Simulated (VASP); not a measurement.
# NaGeO3 (Pm-3m) in VASP: further runs

One crystal, NaGeO3, is run at these levels: r2SCAN; tasks: single point.

All numbers are computed with VASP 6.6.1; they aren't measurements. Logs are shortened: lines on timing, memory, paths and dates and some standing lists are left out, and cuts for length are marked.

## Step 1: Starting point

The structure is cubic, space group Pm-3m (No. 221). The conventional cell has a = 3.765 Å, b = 3.765 Å, c = 3.765 Å, α = 90.00°, β = 90.00°, γ = 90.00°. Around Na (site symmetry m-3m) lie 12 O at 2.66 Å. Around Ge (site symmetry m-3m) lie 6 O at 1.88 Å. O (site symmetry 4/mmm) is surrounded by 2 Ge at 1.88 Å.

The cell comes from a database or a generator and needn't be the stable form of this composition.

## Step 2: Single point, r2SCAN

Input file POSCAR:

```
NaGeO3
1.0
    3.7647630000      0.0000000000      0.0000000000
    0.0000000000      3.7647630000      0.0000000000
    0.0000000000      0.0000000000      3.7647630000
Na Ge O
1 1 3
Direct
    0.0000000000      0.0000000000      0.0000000000
    0.5000000000      0.5000000000      0.5000000000
    0.5000000000      0.5000000000      0.0000000000
    0.5000000000      0.0000000000      0.5000000000
    0.0000000000      0.5000000000      0.5000000000
```

Input file INCAR.step1:

```
  PREC = Accurate
  ENCUT = 520
  ISMEAR = -1
  SIGMA = 0.3
  LREAL = F
  LASPH = T
  NELM = 100
  NBANDS = 28
  GGA = PE
  ALGO = Normal
  EDIFF = 1E-4
  LWAVE = T
  LCHARG = F
```

Input file INCAR.step2:

```
  PREC = Accurate
  ENCUT = 520
  EDIFF = 1E-6
  ISMEAR = -1
  SIGMA = 0.3
  LREAL = F
  LASPH = T
  NELM = 100
  ALGO = Normal
  ISIF = 2
  LWAVE = F
  LCHARG = F
  METAGGA = R2SCAN
  LMIXTAU = T
  NBANDS = 28
  ISTART = 1
```

Input file KPOINTS:

```
Automatic mesh
0
Gamma
  5 5 5
  0.5 0.5 0.5
```

Potentials or basis: VASP PAW PBE potentials, release 64 (Na_pv, Ge_d, O).

Started as:

```sh
> cat potpaw_PBE.64/Na_pv/POTCAR potpaw_PBE.64/Ge_d/POTCAR potpaw_PBE.64/O/POTCAR > POTCAR
> cp INCAR.step1 INCAR
> mpirun -np 1 vasp_std > vasp.out
> cp INCAR.step2 INCAR
> mpirun -np 1 vasp_std > vasp.out
```

OUTCAR:

```text
PREC = Accurate
   ENCUT = 520
   EDIFF = 1E-6
   ISMEAR = -1
   LREAL = F
   LASPH = T
   NELM = 100
   ISIF = 2
   METAGGA = R2SCAN
   ISTART = 1

 ion  position               nearest neighbor table
   1  0.000  0.000  0.000-
   2  0.500  0.500  0.500-   3 1.88   4 1.88   5 1.88   3 1.88   4 1.88   5 1.88
   3  0.500  0.500  0.000-   2 1.88   2 1.88
   4  0.500  0.000  0.500-   2 1.88   2 1.88
   5  0.000  0.500  0.500-   2 1.88   2 1.88

  LATTYP: Found a simple cubic cell.
 ALAT       =     3.7647630000

  Lattice vectors:

 A1 = (   3.7647630000,   0.0000000000,   0.0000000000)
 A2 = (   0.0000000000,   3.7647630000,   0.0000000000)
 A3 = (   0.0000000000,   0.0000000000,   3.7647630000)

Analysis of symmetry for initial positions (statically):
=====================================================================
 Subroutine PRICEL returns:
 Original cell was already a primitive cell.

 Routine SETGRP: Setting up the symmetry group for a
 simple cubic supercell.

 Subroutine GETGRP returns: Found 48 space group operations
 (whereof 48 operations were pure point group operations)
 out of a pool of 48 trial point group operations.

The static configuration has the point symmetry O_h .

Analysis of symmetry for dynamics (positions and initial velocities):
=====================================================================
 Subroutine PRICEL returns:
 Original cell was already a primitive cell.

 Routine SETGRP: Setting up the symmetry group for a
 simple cubic supercell.

 Subroutine GETGRP returns: Found 48 space group operations
 (whereof 48 operations were pure point group operations)
 out of a pool of 48 trial point group operations.

The dynamic configuration has the point symmetry O_h .

 Subroutine INISYM returns: Found 48 space group operations
 (whereof 48 operations are pure point group operations),
 and found     1 'primitive' translations

----------------------------------------------------------------------------------------

                                     Primitive cell

  volume of cell :      53.3596

  direct lattice vectors                    reciprocal lattice vectors
     3.764763000  0.000000000  0.000000000     0.265620970  0.000000000  0.000000000
     0.000000000  3.764763000  0.000000000     0.000000000  0.265620970  0.000000000
     0.000000000  0.000000000  3.764763000     0.000000000  0.000000000  0.265620970

  length of vectors
     3.764763000  3.764763000  3.764763000     0.265620970  0.265620970  0.265620970

  position of ions in fractional coordinates (direct lattice)
     0.000000000  0.000000000  0.000000000
     0.500000000  0.500000000  0.500000000
     0.500000000  0.500000000  0.000000000
     0.500000000  0.000000000  0.500000000
     0.000000000  0.500000000  0.500000000

  ion indices of the primitive-cell ions
   primitive index   ion index
                 1           1
                 2           2
                 3           3
                 4           4
                 5           5

----------------------------------------------------------------------------------------

 KPOINTS: Automatic mesh

Automatic generation of k-mesh.
 Grid dimensions read from file:
 generate k-points for:    5    5    5

 Generating k-lattice:

  Cartesian coordinates                     Fractional coordinates (reciprocal lattice)
     0.053124194  0.000000000  0.000000000     0.200000000  0.000000000  0.000000000
     0.000000000  0.053124194  0.000000000     0.000000000  0.200000000  0.000000000
     0.000000000  0.000000000  0.053124194     0.000000000  0.000000000  0.200000000

  Length of vectors
     0.053124194  0.053124194  0.053124194

  Shift w.r.t. Gamma in fractional coordinates (k-lattice)
     0.500000000  0.500000000  0.500000000

 Subroutine IBZKPT returns following result:
 ===========================================

 Found     10 irreducible k-points:

 Following reciprocal coordinates:
            Coordinates               Weight
  0.100000  0.100000  0.100000      8.000000
  0.300000  0.100000  0.100000     24.000000
  0.500000  0.100000  0.100000     12.000000
  0.300000  0.300000  0.100000     24.000000
  0.500000  0.300000  0.100000     24.000000
  0.500000  0.500000  0.100000      6.000000
  0.300000  0.300000  0.300000      8.000000
  0.500000  0.300000  0.300000     12.000000
  0.500000  0.500000  0.300000      6.000000
  0.500000  0.500000  0.500000      1.000000
   k-points           NKPTS =     10   k-points in BZ     NKDIM =     10   number of bands    NBANDS=     28
   number of dos      NEDOS =    301   number of ions     NIONS =      5
   total plane-waves  NPLWV =  21952
   dimension x,y,z NGX =    28 NGY =   28 NGZ =   28
   dimension x,y,z NGXF=    56 NGYF=   56 NGZF=   56
   ions per type =               1   1   3
   NGX,Y,Z   is equivalent  to a cutoff of  12.36, 12.36, 12.36 a.u.
   NGXF,Y,Z  is equivalent  to a cutoff of  24.73, 24.73, 24.73 a.u.
 SYSTEM =  unknown system
   PREC   = accura    normal or accurate (medium, high low for compatibility)
   ISTART =      1    job   : 0-new  1-cont  2-samecut
   ICHARG =      0    charge: 1-file 2-atom 10-const
   ISPIN  =      1    spin polarized calculation?
   LNONCOLLINEAR =      F non collinear calculations
   LSORBIT =      F    spin-orbit coupling
   LASPH  =      T    aspherical Exc in radial PAW
   ENCUT  =  520.0 eV  38.22 Ry    6.18 a.u.   7.00  7.00  7.00*2*pi/ulx,y,z
   NELM   =    100;   NELMIN=  2; NELMDL=  0     # of ELM steps
   EDIFF  = 0.1E-05   stopping-criterion for ELM
   LREAL  =      F    real-space projection
   EDIFFG = 0.1E-04   stopping-criterion for IOM
   NSW    =      0    number of steps for IOM
   IBRION =     -1    ionic relax: 0-MD 1-quasi-New 2-CG
   NFREE  =      0    steps in history (QN), initial steepest desc. (CG)
   ISIF   =      2    stress and relaxation
   ISYM   =      2    0-nonsym 1-usesym 2-fastsym
   POTIM  = 0.5000    time-step for ionic-motion
   TEBEG  =    0.0;   TEEND  =   0.0 temperature during run
   PSTRESS=    0.0 pullay stress
   NELECT =      39.0000    total number of electrons
   NUPDOWN=      -1.0000    fix difference up-down
   EMIN   =  10.00;   EMAX   =-10.00  energy-range for DOS
   EFERMI =   0.00;   METHOD = LEGACY
   ISMEAR =    -1;   SIGMA  =   0.30  broadening in eV -4-tet -1-fermi 0-gaus
   EFERMI_NEDOS =   21; number of points for ismear=-14 and -15
   IALGO  =     38    algorithm
   IMIX   =      4    mixing-type and parameters
     AMIX     =   0.40;   BMIX     =  1.00
     AMIX_MAG =   1.60;   BMIX_MAG =  1.00
  volume/ion in A,a.u.               =      10.67        72.02
  Fermi-wavevector in a.u.,A,eV,Ry     =   1.474661  2.786704 29.587552  2.174624
  Thomas-Fermi vector in A             =   2.589405
   LORBIT       =      0    0 simple, 1 ext, 2 COOP (PROOUT), +10 PAW based schemes
   METAGGA = R2SCAN    functional components
   LHFCALC =     F    Hartree Fock is set to
   AEXX    =    0.0000 exact exchange contribution
   IVDW    =     0    specifies the selected vdW correction
   LEPSILON=     F    determine dielectric tensor
   LRPA    =     F    only Hartree local field effects (RPA)
 non-spin polarized calculation
  energy-cutoff  :      520.00
  volume of cell :       53.36
 maximum number of plane-waves:      1472
 NGX is ok and might be reduce to    28
   NGX = 13   NGY = 13   NGZ = 13

 number of electron      38.9999918 magnetization

 Free energy of the ion-electron system (eV)
  ---------------------------------------------------
  ext. energy  EPLUGINS =         0.00000000
  ---------------------------------------------------
  free energy    TOTEN  =       -42.93496174 eV

  energy without entropy =      -42.30188946  energy(sigma->0) =      -42.61842560

 E-fermi :   2.4922     XC(G=0): -11.6829

 val. band max:        2.4876237340   @ k =   0.5000   0.3000   0.3000
 cond. band min:       2.7560375606   @ k =   0.5000   0.5000   0.1000
 fundamental gap:      0.2684138266
 Fermi energy:         2.4922275820

 k-point     1 :       0.1000    0.1000    0.1000
  band No.  band energies     occupation
      1     -22.2771      2.00000
      2     -22.2771      2.00000
      3     -21.8805      2.00000
      4     -21.8804      2.00000
      5     -21.8804      2.00000
      6     -19.5375      2.00000
[... 20 lines left out ...]
     27      17.3124      0.00000
     28      18.3631      0.00000

 k-point     2 :       0.3000    0.1000    0.1000
  band No.  band energies     occupation
      1     -22.2763      2.00000
      2     -22.2048      2.00000
      3     -21.8854      2.00000
      4     -21.8853      2.00000
      5     -21.8803      2.00000
      6     -19.5687      2.00000
[... 20 lines left out ...]
     27      17.0769      0.00000
     28      17.9101      0.00000

 k-point     3 :       0.5000    0.1000    0.1000
  band No.  band energies     occupation
      1     -22.2758      2.00000
      2     -22.1600      2.00000
      3     -21.8885      2.00000
      4     -21.8883      2.00000
      5     -21.8802      2.00000
      6     -19.5868      2.00000
[... 20 lines left out ...]
     27      17.2873      0.00000
     28      17.4532      0.00000

 k-point     4 :       0.3000    0.3000    0.1000
  band No.  band energies     occupation
      1     -22.2418      2.00000
      2     -22.1611      2.00000
      3     -21.8904      2.00000
      4     -21.8852      2.00000
      5     -21.8851      2.00000
      6     -19.5627      2.00000
[... 144 lines left out ...]
     27      16.5734      0.00000
     28      17.2083      0.00000

 k-point     9 :       0.5000    0.5000    0.3000
  band No.  band energies     occupation
      1     -22.1353      2.00000
      2     -22.0806      2.00000
      3     -21.8968      2.00000
      4     -21.8935      2.00000
      5     -21.8935      2.00000
      6     -19.5451      2.00000
[... 20 lines left out ...]
     27      16.7698      0.00000
     28      17.2534      0.00000

 k-point    10 :       0.5000    0.5000    0.5000
  band No.  band energies     occupation
      1     -22.0805      2.00000
      2     -22.0805      2.00000
      3     -21.8970      2.00000
      4     -21.8970      2.00000
      5     -21.8970      2.00000
      6     -19.5372      2.00000
[... 20 lines left out ...]
     27      17.3064      0.00000
     28      17.3064      0.00000

------------------------ aborting loop because EDIFF is reached ----------------------------------------

  FORCE on cell =-STRESS in cart. coord.  units (eV):
  Direction    XX          YY          ZZ          XY          YZ          ZX
  --------------------------------------------------------------------------------------
  -------------------------------------------------------------------------------------
  Total       -1.8514086     -1.8514086     -1.8514086      0.0000000      0.0000000     -0.0000000
  in kB      -55.5904185    -55.5904185    -55.5904185      0.0000000      0.0000000     -0.0000000
  external PRESSURE =     -55.5904185 kB  Pullay stress =       0.0000000 kB

 VOLUME and BASIS-vectors are now :
 -----------------------------------------------------------------------------
  energy-cutoff  :      520.00
  volume of cell :       53.36
      direct lattice vectors                 reciprocal lattice vectors
     3.764763000  0.000000000  0.000000000     0.265620970  0.000000000  0.000000000
     0.000000000  3.764763000  0.000000000     0.000000000  0.265620970  0.000000000
     0.000000000  0.000000000  3.764763000     0.000000000  0.000000000  0.265620970

 POSITION                                       TOTAL-FORCE (eV/Angst)
 -----------------------------------------------------------------------------------
      0.00000      0.00000      0.00000         0.000000      0.000000      0.000000
      1.88238      1.88238      1.88238         0.000000      0.000000      0.000000
      1.88238      1.88238      0.00000         0.000000      0.000000      0.000000
      1.88238      0.00000      1.88238         0.000000      0.000000      0.000000
      0.00000      1.88238      1.88238         0.000000      0.000000      0.000000
 -----------------------------------------------------------------------------------
    total drift:                                0.000000      0.000000      0.000000

  FREE ENERGIE OF THE ION-ELECTRON SYSTEM (eV)
  ---------------------------------------------------
  free  energy   TOTEN  =       -42.9349617352 eV

  energy  without entropy=      -42.3018894617  energy(sigma->0) =      -42.61842560
```

Wall time 29 s (1 thread of Intel Xeon 6975P-C (Granite Rapids), shared host); peak memory 0.16 GiB.

What came out:

```yaml
Free_energy: -42.9350 eV
Pressure: -5.6 GPa
Band_gap_on_the_k_mesh: none (metal or under the smearing width)
```

Caveat: the PAW data sets were made with another functional, which shifts forces and pressure a little; an odd number of electrons without spin polarisation forces a metal; a magnetic or distorted state may lie lower.

## Step 3: Single point, r2SCAN

POSCAR is that of step 2.

Input file INCAR.step1:

```
PREC = Accurate ; ENCUT = 520
ISMEAR = -1 ; SIGMA = 0.2
LREAL = False ; LASPH = True
NELM = 80 ; NBANDS = 28
GGA = PE ; ALGO = Normal
EDIFF = 1E-4 ; LWAVE = True
LCHARG = False
```

Input file INCAR.step2:

```
PREC = Accurate ; ENCUT = 520
EDIFF = 1E-6 ; ISMEAR = -1
SIGMA = 0.2 ; LREAL = False
LASPH = True ; NELM = 80
ALGO = Normal ; ISIF = 2
LWAVE = False ; LCHARG = False
METAGGA = R2SCAN ; LMIXTAU = True
NBANDS = 28 ; ISTART = 1
```

KPOINTS is that of step 2.

Potentials or basis: VASP PAW PBE potentials, release 64 (Na_pv, Ge_d, O).

Started as:

```sh
> cat potpaw_PBE.64/Na_pv/POTCAR potpaw_PBE.64/Ge_d/POTCAR potpaw_PBE.64/O/POTCAR > POTCAR
> cp INCAR.step1 INCAR
> mpirun -np 1 vasp_std > vasp.out
> cp INCAR.step2 INCAR
> mpirun -np 1 vasp_std > vasp.out
```

Run time: 29 s. Hardware: 1 thread of Intel Xeon 6975P-C (Granite Rapids), shared host; peak memory 0.16 GiB.

It converged, with:

```
Free energy            : -42.7460 eV
Pressure               : -6.0 GPa
Band gap on the k mesh : none (metal or under the smearing width)
```

Levels at points of the mesh, in eV from the Fermi level:
```csv
k point,band 18,band 19,band 20,band 21,band 22,band 23
"(0.50, 0.50, 0.50)",0.39,0.39,0.39,9.18,9.18,9.18
```

Caveat: the PAW data sets were made with another functional, which shifts forces and pressure a little; an odd number of electrons without spin polarisation forces a metal; a magnetic or distorted state may lie lower.

## Step 4: Single point, r2SCAN

POSCAR is that of step 3.

Input file INCAR.step1:

```
ALGO = Normal ; EDIFF = 1E-4
ENCUT = 520 ; GGA = PE
ISMEAR = -1 ; LASPH = True
LCHARG = False ; LREAL = False
LWAVE = True ; NBANDS = 28
NELM = 100 ; PREC = Accurate
SIGMA = 0.1
```

Input file INCAR.step2:

```
ALGO = Normal ; EDIFF = 1E-7
ENCUT = 520 ; ISIF = 2
ISMEAR = -1 ; ISTART = 1
LASPH = True ; LCHARG = False
LMIXTAU = True ; LREAL = False
LWAVE = False ; METAGGA = R2SCAN
NBANDS = 28 ; NELM = 100
PREC = Accurate ; SIGMA = 0.1
```

KPOINTS is that of step 3.

Started as:

```sh
> cat potpaw_PBE.64/Na_pv/POTCAR potpaw_PBE.64/Ge_d/POTCAR potpaw_PBE.64/O/POTCAR > POTCAR
> cp INCAR.step1 INCAR
> mpirun -np 1 vasp_std > vasp.out
> cp INCAR.step2 INCAR
> mpirun -np 1 vasp_std > vasp.out
```

Wall time 35 s (1 thread of Intel Xeon 6975P-C (Granite Rapids), shared host); peak memory 0.17 GiB.

Results (log left out):

| Quantity | Value |
| --- | --- |
| Free energy | -42.6078 eV |
| Pressure | -6.3 GPa |
| Band gap on the k mesh | none (metal or under the smearing width) |

Levels at points of the mesh, in eV from the Fermi level:
| k point | band 15 | band 16 | band 17 | band 18 | band 19 | band 20 | band 21 | band 22 | band 23 | band 24 |
| --- | --- | --- | --- | --- | --- | --- | --- | --- | --- | --- |
| (0.50, 0.50, 0.50) | -3.49 | -1.40 | -1.40 | 0.44 | 0.44 | 0.44 | 9.24 | 9.24 | 9.24 | 9.92 |

Caveat: the PAW data sets were made with another functional, which shifts forces and pressure a little; an odd number of electrons without spin polarisation forces a metal; a magnetic or distorted state may lie lower.

## Step 5: Single point, r2SCAN

POSCAR is that of step 4.

Input file INCAR.step1:

```
SYSTEM = NaGeO3
  PREC = Accurate
  ENCUT = 520
  ISMEAR = -1
  SIGMA = 0.05
  LREAL = .False.
  LASPH = .True.
  NELM = 60
  NBANDS = 28
  GGA = PE
  ALGO = Normal
  EDIFF = 1E-4
  LWAVE = .True.
  LCHARG = .False.
```

Input file INCAR.step2:

```
SYSTEM = NaGeO3
  PREC = Accurate
  ENCUT = 520
  EDIFF = 1E-6
  ISMEAR = -1
  SIGMA = 0.05
  LREAL = .False.
  LASPH = .True.
  NELM = 60
  ALGO = Normal
  ISIF = 2
  LWAVE = .False.
  LCHARG = .True.
  METAGGA = R2SCAN
  LMIXTAU = .True.
  LELF = .True.
  LVHAR = .True.
  NBANDS = 28
  ISTART = 1
```

KPOINTS is that of step 4.

Started as:

```sh
> cat potpaw_PBE.64/Na_pv/POTCAR potpaw_PBE.64/Ge_d/POTCAR potpaw_PBE.64/O/POTCAR > POTCAR
> cp INCAR.step1 INCAR
> mpirun -np 1 vasp_std > vasp.out
> cp INCAR.step2 INCAR
> mpirun -np 1 vasp_std > vasp.out
```

Wall time 28 s (1 thread of Intel Xeon 6975P-C (Granite Rapids), shared host); peak memory 0.16 GiB.

The run converged. Its results:

```yaml
Free_energy: -42.5591 eV
Pressure: -6.3 GPa
Band_gap_on_the_k_mesh: none (metal or under the smearing width)
```

Levels at points of the mesh, in eV from the Fermi level:
| k point | band 15 | band 16 | band 17 | band 18 | band 19 | band 20 | band 21 | band 22 | band 23 | band 24 |
| --- | --- | --- | --- | --- | --- | --- | --- | --- | --- | --- |
| (0.50, 0.50, 0.50) | -3.47 | -1.38 | -1.38 | 0.46 | 0.46 | 0.46 | 9.26 | 9.26 | 9.26 | 9.94 |

Caveat: the PAW data sets were made with another functional, which shifts forces and pressure a little; an odd number of electrons without spin polarisation forces a metal; a magnetic or distorted state may lie lower.

## Step 6: Summary

```tsv
smearing	gap on the mesh (eV)	pressure (GPa)
fermi-dirac 0.3 eV	none	-5.6
fermi-dirac 0.2 eV	none	-6.0
fermi-dirac 0.1 eV	none	-6.3
fermi-dirac 0.05 eV	none	-6.3
```

Alike in all rows: task single point; level r2SCAN; potentials or basis VASP PAW PBE potentials, release 64 (Na_pv, Ge_d, O); no spin polarisation; cell as given; k mesh 5 × 5 × 5, shifted; cutoff (eV) 520.

Every run on the cell as given and a fine mesh finds a metal.

Caveats: the PAW data sets were made with another functional, which shifts forces and pressure a little; an odd number of electrons without spin polarisation forces a metal; a magnetic or distorted state may lie lower.

Absolute energies hang on the potentials; compare differences alone.
